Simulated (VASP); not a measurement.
**SrAl2Ge2 under changes of volume**

One of the cells (23.593 Å³/atom); the others are scaled copies at fixed shape and fractional positions:

```
Sr Ge Al
1.0
     4.25596    0.00000    0.00000
    -2.12798    3.68577    0.00000
     0.00000    0.00000    7.52022
Sr Ge Al
1 2 2
Direct
  0.00000 0.00000 0.00000
  0.33333 0.66667 0.27405
  0.66667 0.33333 0.72595
  0.33333 0.66667 0.62388
  0.66667 0.33333 0.37612
```

The cell comes from a database or a generator and needn't be the stable form of this composition.

| Quantity | Value |
| --- | --- |
| Program | VASP 6.6.1 |
| Functional | PBE |
| Potentials or basis | VASP PAW PBE potentials, release 64 (Sr_sv, Ge_d, Al) |
| Cutoff | 520 eV |
| k mesh | 7 × 7 × 4 |
| Occupations | fermi-dirac, width 0.05 eV |
| Spin | no spin polarisation |

| volume (Å³/atom) | energy over the lowest point (meV/atom) | pressure (GPa) | largest force (eV/Å) |
| --- | --- | --- | --- |
| 21.743 | 31.21 | 5.7 | 0.394 |
| 22.205 | 17.09 | 4.0 | 0.310 |
| 22.668 | 7.48 | 2.6 | 0.233 |
| 23.593 | 0.00 | 0.1 | 0.095 |
| 24.056 | 1.18 | -0.9 | 0.034 |
| 24.518 | ? | ? | ? |

What does the run at 24.518 Å³/atom give?

Energy over the lowest point 5.07 meV/atom; pressure -1.8 GPa; largest force 0.023 eV/Å.

Worked out: A Birch-Murnaghan fit of order 3 (a polynomial in V^(-2/3)) to the other rows has its minimum at 23.64 Å³/atom with B0 = V·E''(V) = 55 GPa and B' = 5.3 at fixed shape and positions, which overstates the stiffness. It gives 5.15 meV/atom at 24.518 Å³/atom, against the run's 5.07, and -dE/dV = -1.8 GPa, against -1.8.

Energies are extrapolated to zero smearing.

Timing: 6 timed runs behind this (PBE equation of state; inputs of 5 atoms) needed 76 s to 1.8 min of wall time each (median 86 s), on one MPI rank of Intel Xeon Platinum 8259CL (Skylake/Cascade Lake). Launch command: `mpirun -np 1 vasp_std > vasp.out`. The hosts were shared, so the times are rough.
